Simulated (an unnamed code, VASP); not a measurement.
## Cross-check of Ga2O3 (partly crystallised Ga2O3) between VASP and the unnamed code

Aim: how closely do two programs agree when they are given the same cell, functional and k mesh? Of the first pair: The structure shown is the end of the unnamed-code relaxation below.

Calculated with the unnamed code; plane waves, with VASP 6.6.1 beside it; PBE.

### 1. The starting structure

The cell holds 115 atoms: 46 Ga and 69 O. Cell: a = 10.947 Å, b = 10.867 Å, c = 11.120 Å, α = 88.8°, β = 88.6°, γ = 86.4°. As first built, before any earlier steps moved the atoms or strained the cell (in the runner's words): 115 atoms (46 Fe, 69 O) placed at random at 4.28 g/cm^3, melted at 4500 K for 20 ps at fixed volume with the Morse and Coulomb pair potential with partial charges (Pedone, Malavasi, Menziani, Cormack and Segre, J. Phys. Chem. B 110, 11780 (2006)). Quenched from 4500 K to 300 K at 10 K/ps and fixed volume, held 20 ps at zero pressure. Then Fe was replaced by Ga (the potential has no terms for the new elements, so the cell is a start for a DFT relaxation).

### 2. The unnamed code: relaxation, PBE

The unnamed code runs on its default PAW (the set named soft_2) files.

This run makes the geometry at which the two programs are then compared.

Input file input.yaml:

```yaml
crystal:
  lattice:
    - [10.94111, 0.33959, 0.13415]
    - [0.34299, 10.861, 0.11386]
    - [0.13549, 0.11386, 11.11873]
  atoms:
    - { symbol: Ga, position: [0.60012, 0.07507, 0.09502] }
    - { symbol: Ga, position: [0.27811, 0.51501, 0.96999] }
    - { symbol: Ga, position: [0.03948, 0.04373, 0.50025] }
    - { symbol: Ga, position: [0.75984, 0.06685, 0.54973] }
    - { symbol: Ga, position: [0.07879, 0.65866, 0.74069] }
    - { symbol: Ga, position: [0.41337, 0.76686, 0.00337] }
    - { symbol: Ga, position: [0.10677, 0.38811, 0.84111] }
    - { symbol: Ga, position: [0.95022, 0.54953, 0.33619] }
    - { symbol: Ga, position: [0.90482, 0.55478, 0.0183] }
    - { symbol: Ga, position: [0.08473, 0.39911, 0.55841] }
    - { symbol: Ga, position: [0.54966, 0.49365, 0.95079] }
    - { symbol: Ga, position: [0.20318, 0.426, 0.27476] }
    - { symbol: Ga, position: [0.34344, 0.71009, 0.30176] }
    - { symbol: Ga, position: [0.7135, 0.73307, 0.91043] }
    - { symbol: Ga, position: [0.71497, 0.30161, 0.88586] }
    - { symbol: Ga, position: [0.361, 0.94381, 0.20253] }
    - { symbol: Ga, position: [0.7473, 0.38557, 0.1819] }
    - { symbol: Ga, position: [0.0824, 0.96322, 0.24685] }
    - { symbol: Ga, position: [0.80705, 0.93914, 0.31278] }
    - { symbol: Ga, position: [0.4894, 0.42965, 0.22283] }
    - { symbol: Ga, position: [0.385, 0.64259, 0.71035] }
    - { symbol: Ga, position: [0.93492, 0.18228, 0.72165] }
    - { symbol: Ga, position: [0.36728, 0.49359, 0.4699] }
    - { symbol: Ga, position: [0.87316, 0.1103, 0.04449] }
    - { symbol: Ga, position: [0.83739, 0.4995, 0.71587] }
    - { symbol: Ga, position: [0.53036, 0.86841, 0.69485] }
    - { symbol: Ga, position: [0.12606, 0.05142, 0.95438] }
    - { symbol: Ga, position: [0.42304, 0.03215, 0.91611] }
    - { symbol: Ga, position: [0.04422, 0.30921, 0.10551] }
    - { symbol: Ga, position: [0.29027, 0.82747, 0.52336] }
[... 79 atom lines left out ...]
    - { symbol: O, position: [0.4494, 0.13951, 0.43359] }
    - { symbol: O, position: [0.58023, 0.94998, 0.97886] }
    - { symbol: O, position: [0.07224, 0.30968, 0.27121] }
    - { symbol: O, position: [0.36858, 0.22892, 0.66587] }
    - { symbol: O, position: [0.76121, 0.72907, 0.07861] }
    - { symbol: O, position: [0.33313, 0.2894, 0.2493] }
kpoints:
  mp_grid: { grid: [1, 1, 1] }
hamiltonian:
  xc: pbe
scf:
  occupations: { method: fixed }
output:
  forces: true
  eigenvalues: true
  stress: true
relax:
  f_tol: 0.05
  max_steps: 70
```

Launch:

```console
$ dft run input.yaml --threads 4 --pin off --max-ram 8192MiB --backend cpu --events-out ev --progress --plain --runs-dir out
```

Numbers of over 12 decimals in the logs are rounded to 6 here.

Output:

```text
Warning: output.stress: scf.convergence.dr2_threshold = 1e-7 eV (the SCF's general default) is looser than the 1.08e-8 eV advised for a printed stress (1e-10 eV for each atom of the cell: 115, of which 108 are counted). What an SCF threshold leaves in a stress goes as its square root, and in the free energy as the threshold itself, and one threshold admits the most on a small cell: [figures from the program's tests c [...]
Engine: dft, x86_64-unknown-linux-gnu
Pseudopotentials: kind: paw
Pseudopotential: Ga, paw, valence charge 13, recommended cutoff 420 eV (normal), Ga.paw
Pseudopotential: O, paw, valence charge 6, recommended cutoff 420 eV (normal), O.paw
Functional definition: PBE
  parameter kappa = 0.804
  parameter beta = 0.066725
  exchange = pbe_x(kappa = kappa, mu = beta*pi^2/3)
  correlation = pbe_c(beta = beta)
Crystal: 115 atoms, lattice volume = 1319.630 Å³
Basis set: ecut = 420 eV, 25785 PW (Γ), exchange–correlation on 150×150×150 points (8 copies of the dense FFT grid, shifted against one another)
Bands: 621, of which v1, the nominal top of the filled ones, is band 506 counted from 1 (505 counted from 0)
Symmetry: 1 space group operations
Space group: P1 (ITA 1), of the structure as read, at distance tolerance 1.1e-4 Å
k-points: 1
Non-local potential: Ga, projectors of the file, l = 0: 2, l = 1: 2, l = 2: 3, l = 3: 1
Non-local potential: O, projectors of the file, l = 0: 2, l = 1: 2, l = 2: 1
PAW form: soft (Blöchl's): semilocal exchange-correlation on the pseudo side does not see the compensation charge
PAW one-centre angular grid: Ga, 590 points (default); XC on 64 Gauss nodes
PAW one-centre angular grid: O, 110 points (default); XC on 64 Gauss nodes
Initial density: superposition of atomic densities (neutral atoms: chi_scale 0, normalization atom), corrected by the library's trained network
Initial wavefunctions: pseudopotential atomic-orbital guess
Functional: x = pbe(κ = 0.804, μ = 0.219515), c = pbe(β = 0.066725)
SCF iter   1: F=—  HF=-213196.654439 eV  |F-HF|=—  |Δ(HF+E_count)|=         —  Δρ=2.30e-3  dr2=9.67e-2  ethr=1.77e-3  ⟨swp⟩=5.0  Hψ=1837  notcnv=0  defer=113
preconditioner: auto → Resta (q_TF=auto, 2.610 Å⁻¹)  ε∞=4.6  [insulator: Δε(μ)=1.485 eV  Ē_g=17.119 eV  n_scr=408 (ndim 8)  ℏωp=32.5 eV  f_vac=0.079  ε∞_Penn≈4.6]
SCF iter   2: F=—  HF=-213196.639979 eV  |F-HF|=—  |Δ(HF+E_count)|=   1.45e-2  Δρ=1.25e-3  dr2=2.21e-2  ethr=9.55e-6  ⟨swp⟩=2.0  Hψ=1223  notcnv=0  defer=113
SCF iter   3: F=—  HF=-213196.639400 eV  |F-HF|=—  |Δ(HF+E_count)|=   5.79e-4  Δρ=5.48e-4  dr2=6.87e-3  ethr=2.19e-6  ⟨swp⟩=2.0  Hψ=961  notcnv=0  defer=113
SCF iter   4: F=—  HF=-213196.639239 eV  |F-HF|=—  |Δ(HF+E_count)|=   1.61e-4  Δρ=1.81e-4  dr2=4.80e-4  ethr=6.79e-7  ⟨swp⟩=2.0  Hψ=961  notcnv=0  defer=113
SCF iter   5: F=—  HF=-213196.639380 eV  |F-HF|=—  |Δ(HF+E_count)|=   1.41e-4  Δρ=1.23e-4  dr2=1.85e-4  ethr=4.74e-8  ⟨swp⟩=2.0  Hψ=993  notcnv=0  defer=113
SCF iter   6: F=-213196.639409 eV  HF=-213196.639402 eV  |F-HF|=7.08e-6  |Δ(HF+E_count)|=   2.23e-5  Δρ=2.86e-5  dr2=1.31e-5  ethr=6.18e-9  ⟨swp⟩=11.0  Hψ=3387  notcnv=0
SCF 1 converged in 6 iterations: F = -213196.639409 eV  dr2 = 1.31e-5
  greatest PAW one-centre occupation: 0.998 electrons in one spin orbital (limit 2), on the Ga atom at site 26 (counted from 0), in its partial waves of l = 2
relax step   1: F+E_penalty+E_count = -213196.63940894 eV  Δ(F+E_penalty+E_count) = +0.000e0 eV  max|allowed force component| = 1.511e-1 eV/Å  Δτ_max = 0.0000 Å  (6 SCF iters, dr2 threshold 6.25e-5 eV, accepted)
Initial density: handed on by an earlier stage of this run
Initial wavefunctions: those handed on with the density
iter 1 solved again at ethr=1.30e-6 eV; its pass at ethr=3.10e-3 eV (dr2=1.32e-2 eV) is discarded
SCF iter   1: F=—  HF=-213196.668603 eV  |F-HF|=—  |Δ(HF+E_count)|=         —  Δρ=1.79e-3  dr2=1.34e-2  ethr=1.30e-6  ⟨swp⟩=2.0  Hψ=1497  notcnv=0  defer=113
[...]
- { symbol: Ga, position: [0.906728, 0.554880, 0.018124] }
    - { symbol: Ga, position: [0.085336, 0.399307, 0.558473] }
    - { symbol: Ga, position: [0.548706, 0.492143, 0.951545] }
    - { symbol: Ga, position: [0.203528, 0.425441, 0.274127] }
    - { symbol: Ga, position: [0.342450, 0.710287, 0.301065] }
    - { symbol: Ga, position: [0.711584, 0.729885, 0.911001] }
    - { symbol: Ga, position: [0.713819, 0.301515, 0.885140] }
    - { symbol: Ga, position: [0.360998, 0.945087, 0.203247] }
    - { symbol: Ga, position: [0.747358, 0.385848, 0.181997] }
    - { symbol: Ga, position: [0.081555, 0.963624, 0.247280] }
    - { symbol: Ga, position: [0.804026, 0.937178, 0.312268] }
    - { symbol: Ga, position: [0.490408, 0.430130, 0.223333] }
    - { symbol: Ga, position: [0.383845, 0.642779, 0.710711] }
    - { symbol: Ga, position: [0.934181, 0.182093, 0.722088] }
    - { symbol: Ga, position: [0.366720, 0.493596, 0.469567] }
    - { symbol: Ga, position: [0.872315, 0.110068, 0.044152] }
    - { symbol: Ga, position: [0.838622, 0.498539, 0.715883] }
    - { symbol: Ga, position: [0.530934, 0.867472, 0.695737] }
    - { symbol: Ga, position: [0.124790, 0.051976, 0.954052] }
    - { symbol: Ga, position: [0.423601, 0.031442, 0.916503] }
    - { symbol: Ga, position: [0.044232, 0.308500, 0.104441] }
    - { symbol: Ga, position: [0.289042, 0.828286, 0.523129] }
    - { symbol: Ga, position: [0.959179, 0.926587, 0.784983] }
    - { symbol: Ga, position: [0.694060, 0.991234, 0.848811] }
[...]
- { symbol: Ga, position: [0.225808, 0.132604, 0.668141] }
    - { symbol: Ga, position: [0.592449, 0.217353, 0.364716] }
    - { symbol: Ga, position: [0.934130, 0.257291, 0.369887] }
    - { symbol: Ga, position: [0.134918, 0.691045, 0.139723] }
    - { symbol: Ga, position: [0.500474, 0.126346, 0.605552] }
    - { symbol: Ga, position: [0.289650, 0.166527, 0.367455] }
    - { symbol: Ga, position: [0.551197, 0.942864, 0.386073] }
    - { symbol: Ga, position: [0.634872, 0.705874, 0.198303] }
    - { symbol: O, position: [0.107314, 0.579982, 0.268883] }
    - { symbol: O, position: [0.626409, 0.533461, 0.221043] }
    - { symbol: O, position: [0.0085948, 0.517987, 0.671422] }
    - { symbol: O, position: [0.304367, 0.962814, 0.630342] }
    - { symbol: O, position: [0.107227, 0.889606, 0.871906] }
    - { symbol: O, position: [0.970386, 0.125575, 0.891437] }
    - { symbol: O, position: [0.336861, 0.929727, 0.037300] }
    - { symbol: O, position: [0.196160, 0.420583, 0.095477] }
    - { symbol: O, position: [0.904340, 0.176928, 0.541213] }
    - { symbol: O, position: [0.903773, 0.662090, 0.445045] }
    - { symbol: O, position: [0.878626, 0.501463, 0.185368] }
    - { symbol: O, position: [0.966708, 0.781910, 0.686732] }
    - { symbol: O, position: [0.846523, 0.894146, 0.916831] }
    - { symbol: O, position: [0.405141, 0.549502, 0.850908] }
    - { symbol: O, position: [0.584828, 0.966857, 0.557168] }
    - { symbol: O, position: [0.879698, 0.251550, 0.136279] }
    - { symbol: O, position: [0.642904, 0.217375, 0.563225] }
    - { symbol: O, position: [0.112046, 0.879046, 0.475032] }
    - { symbol: O, position: [0.858421, 0.929347, 0.483771] }
    - { symbol: O, position: [0.958437, 0.410805, 0.452165] }
    - { symbol: O, position: [0.380728, 0.487920, 0.636087] }
    - { symbol: O, position: [0.021333, 0.993303, 0.084582] }
    - { symbol: O, position: [0.054685, 0.044675, 0.677945] }
    - { symbol: O, position: [0.225864, 0.731139, 0.689677] }
[...]
- { symbol: O, position: [0.098527, 0.287613, 0.701268] }
    - { symbol: O, position: [0.671387, 0.822409, 0.317579] }
    - { symbol: O, position: [0.449102, 0.138679, 0.434141] }
    - { symbol: O, position: [0.580517, 0.951108, 0.978840] }
    - { symbol: O, position: [0.070563, 0.312447, 0.269711] }
    - { symbol: O, position: [0.370176, 0.227998, 0.666447] }
    - { symbol: O, position: [0.759975, 0.730562, 0.077800] }
    - { symbol: O, position: [0.331366, 0.288273, 0.250258] }
```

Elapsed: 1.8 min, on 4 threads of Intel Xeon Platinum 8488C (Sapphire Rapids), shared host; peak memory 2.4 GiB.

### 3. VASP: single point, PBE, relaxed atoms in a fixed cell, pair 1

The same cell, functional and mesh now go to VASP, with its own data sets.

Lines of VASP's logs that name or quote its potential files are left out.

Input file INCAR:

```
SYSTEM = Ga2O3
PREC = Accurate
ENCUT = 600
EDIFF = 1E-06
NELM = 120
ISMEAR = 0
SIGMA = 0.01
LREAL = Auto
ALGO = Normal
GGA = PE
NBANDS = 592
LORBIT = 11
LWAVE = .FALSE.
LCHARG = .FALSE.
ISIF = 2
LASPH = .TRUE.
GGA_COMPAT = .FALSE.
EFERMI = MIDGAP
NCORE = 4
```

Input file POSCAR:

```
Ga2O3
1.0
   10.9411100000      0.3395900000      0.1341500000
    0.3429900000     10.8610000000      0.1138600000
    0.1354900000      0.1138600000     11.1187300000
Ga O
46 69
Direct
    0.5999100000      0.0754200000      0.0952700000
    0.2790800000      0.5142800000      0.9698000000
    0.0418700000      0.0463700000      0.5010700000
    0.7612200000      0.0672100000      0.5486600000
    0.0797300000      0.6589800000      0.7395600000
    0.4126600000      0.7659000000      0.0041300000
    0.1083300000      0.3895700000      0.8403800000
    0.9524700000      0.5489100000      0.3350000000
    0.9067300000      0.5548800000      0.0181200000
    0.0853400000      0.3993100000      0.5584700000
    0.5487100000      0.4921400000      0.9515400000
    0.2035300000      0.4254400000      0.2741300000
    0.3424500000      0.7102900000      0.3010700000
    0.7115800000      0.7298900000      0.9110000000
    0.7138200000      0.3015100000      0.8851400000
    0.3610000000      0.9450900000      0.2032500000
    0.7473600000      0.3858500000      0.1820000000
    0.0815500000      0.9636200000      0.2472800000
    0.8040300000      0.9371800000      0.3122700000
    0.4904100000      0.4301300000      0.2233300000
    0.3838500000      0.6427800000      0.7107100000
    0.9341800000      0.1820900000      0.7220900000
    0.3667200000      0.4936000000      0.4695700000
    0.8723100000      0.1100700000      0.0441500000
    0.8386200000      0.4985400000      0.7158800000
    0.5309300000      0.8674700000      0.6957400000
    0.1247900000      0.0519800000      0.9540500000
    0.4236000000      0.0314400000      0.9165000000
    0.0442300000      0.3085000000      0.1044400000
    0.2890400000      0.8282900000      0.5231300000
[... 79 atom lines left out ...]
    0.4491000000      0.1386800000      0.4341400000
    0.5805200000      0.9511100000      0.9788400000
    0.0705600000      0.3124500000      0.2697100000
    0.3701800000      0.2280000000      0.6664500000
    0.7599700000      0.7305600000      0.0778000000
    0.3313700000      0.2882700000      0.2502600000
```

Input file KPOINTS:

```
Automatic mesh
0
Gamma
1 1 1
0 0 0
```

Potentials, in the order of the species: Ga_d and O (PBE family, release 64).

Launch:

```console
$ mpirun -np 16 vasp_gam
```

Output:

```text
[banner, memory and clock lines left out]
running   16 mpi-ranks, on    1 nodes
[...]
LDA part: xc-table for (Slater+PW92), standard interpolation
 POSCAR, INCAR and KPOINTS ok, starting setup
[...]
entering main loop
       N       E                     dE             d eps       ncg     rms          rms(c)
DAV:   1     0.320042746152E+05    0.32004E+05   -0.37678E+05  1184   0.388E+03
DAV:   2     0.762080350433E+04   -0.24383E+05   -0.23241E+05  1184   0.114E+03
DAV:   3     0.466090159760E+03   -0.71547E+04   -0.67412E+04  1472   0.415E+02
DAV:   4    -0.666720046121E+03   -0.11328E+04   -0.11019E+04  1384   0.166E+02
[...]
DAV:  21    -0.671833769675E+03    0.12241E-05   -0.16801E-05  1160   0.791E-02    0.518E-03
DAV:  22    -0.671833770633E+03   -0.95800E-06   -0.17343E-05  1528   0.196E-02    0.534E-03
DAV:  23    -0.671833770598E+03    0.35376E-07   -0.37035E-06   888   0.804E-03
   1 F= -.67183377E+03 E0= -.67183377E+03  d E =0.000000E+00
```

Hardware: 16 MPI ranks of Intel Xeon Platinum 8488C (Sapphire Rapids), shared host.

Parts of OUTCAR (step 3):

```text
  Total      -10.7023563     -0.2724822     -3.8144036      1.3966976      0.1284696     -0.2742885
  in kB      -12.9938451     -0.3308235     -4.6311082      1.6957455      0.1559763     -0.3330167
  external PRESSURE =      -5.9852589 kB  Pullay stress =       0.0000000 kB

 POSITION                                       TOTAL-FORCE (eV/Angst)
 -----------------------------------------------------------------------------------
      6.60246      1.03371      1.14835        -0.000230      0.045711      0.049543
      3.36124      5.79079     10.87894        -0.008195      0.037602      0.035429
      0.54190      0.57490      5.58216        -0.012098     -0.016317     -0.006398
      8.42598      1.05094      6.21017        -0.008209     -0.023177      0.014180
      1.19856      7.26846      8.30870         0.000671      0.012746      0.028335
      4.77821      8.45905      0.18848         0.009113     -0.014316     -0.004996
[...]
1.59182      9.63950      5.39685         0.028987     -0.014436     -0.016748
      9.77637     10.44026      5.59988         0.005686     -0.004391      0.021681
     10.68856      4.83866      5.20279        -0.023259      0.011577      0.006714
      4.41914      5.50102      7.17914        -0.007692     -0.009307     -0.002720
      0.58553     10.80511      1.05638        -0.008374     -0.010640     -0.005784
      0.70544      0.58092      7.55025         0.028198     -0.020805      0.001478
      2.81538      8.09614      7.78191        -0.006034     -0.008561     -0.017946
[...]
-----------------------------------------------------------------------------------
    total drift:                                0.020314      0.003911      0.011112

  FREE ENERGIE OF THE ION-ELECTRON SYSTEM (eV)
  ---------------------------------------------------
  free  energy   TOTEN  =      -671.8337705976 eV

  energy  without entropy=     -671.8337705976  energy(sigma->0) =     -671.83377060

[... 3 further parts left out ...]
[key lines of the parts left out:]
E-fermi :   4.0471
```

The run ends at a pressure of -0.60 GPa, with forces up to 0.075 eV/Å.

### 4. Differences

Known differences besides the potentials themselves: fixed occupations in the unnamed code, narrow Gaussian smearing in VASP; the cutoff is 420 eV in the unnamed code and 600 eV in VASP (PREC = Accurate, projectors in real space). Total energies have different zeros and are not compared.

Compared:

```
              quantity  unnamed  VASP  difference
        pressure (GPa)   -1.00  -0.60       -0.40
gap on the k mesh (eV)   1.450  1.422      +0.028
```

The largest component of a force difference here is 69 meV/Å. A gap on the mesh is an upper bound, since the band edges may lie between its points.

### 5. The unnamed code: relaxation, PBE

The two programs are compared at the cell with which this relaxation starts, whose forces are those of its first step. The cell compared in this pair holds 1345.76 Å³, against 1319.63 Å³ for the pair before.

The structure compared here is the start of the unnamed-code relaxation; VASP solves that cell, so the two are compared at the walk's first step.

Changes to input.yaml since step 2:

```diff
@@ -2,5 +2,5 @@
   lattice:
-    - [10.94111, 0.33959, 0.13415]
-    - [0.34299, 10.861, 0.11386]
-    - [0.13549, 0.11386, 11.11873]
+    - [10.94004, 0.34295, 0.13548]
+    - [0.34295, 10.96854, 0.11499]
+    - [0.13548, 0.11499, 11.22882]
   atoms:
```

Launch:

```console
$ dft run input.yaml --threads 4 --pin off --max-ram 8192MiB --backend cpu --events-out ev --progress --plain --runs-dir out
```

Output:

```text
[...]
Crystal: 115 atoms, lattice volume = 1345.761 Å³
Basis set: ecut = 420 eV, 26329 PW (Γ), exchange–correlation on 150×150×160 points (8 copies of the dense FFT grid, shifted against one another)
Bands: 621, of which v1, the nominal top of the filled ones, is band 506 counted from 1 (505 counted from 0)
Symmetry: 1 space group operations
[...]
k-points: 1
[...]
- { symbol: O, position: [0.627550, 0.537346, 0.219807] }
    - { symbol: O, position: [0.00811965, 0.517543, 0.673969] }
    - { symbol: O, position: [0.305004, 0.960738, 0.632061] }
    - { symbol: O, position: [0.106100, 0.891983, 0.869815] }
    - { symbol: O, position: [0.970605, 0.128161, 0.890423] }
    - { symbol: O, position: [0.337875, 0.926788, 0.037323] }
    - { symbol: O, position: [0.197882, 0.416949, 0.095866] }
[...]
- { symbol: O, position: [0.066390, 0.315232, 0.268035] }
    - { symbol: O, position: [0.371356, 0.225946, 0.666339] }
    - { symbol: O, position: [0.757180, 0.736751, 0.077264] }
    - { symbol: O, position: [0.328055, 0.285237, 0.251736] }
```

Elapsed: 1.8 min, on 4 threads of Intel Xeon Platinum 8488C (Sapphire Rapids), shared host; peak memory 2.4 GiB.

[end of part 1 of 2]

[Lines on the potential files, build, host, timing and source positions are cut from VASP's logs without a mark.]

[Logs are printed without paths, hosts, clocks, repeated set-up lines and the standing remarks that a program may print on its own settings, such as how far it seeks lower states.]

[Hosts, paths, dates, database ids (printed as entryN), source tags and the programs' standing remarks are cut or masked in the printed files.]

[VASP runs that did not converge can be left out without a line of their own.]
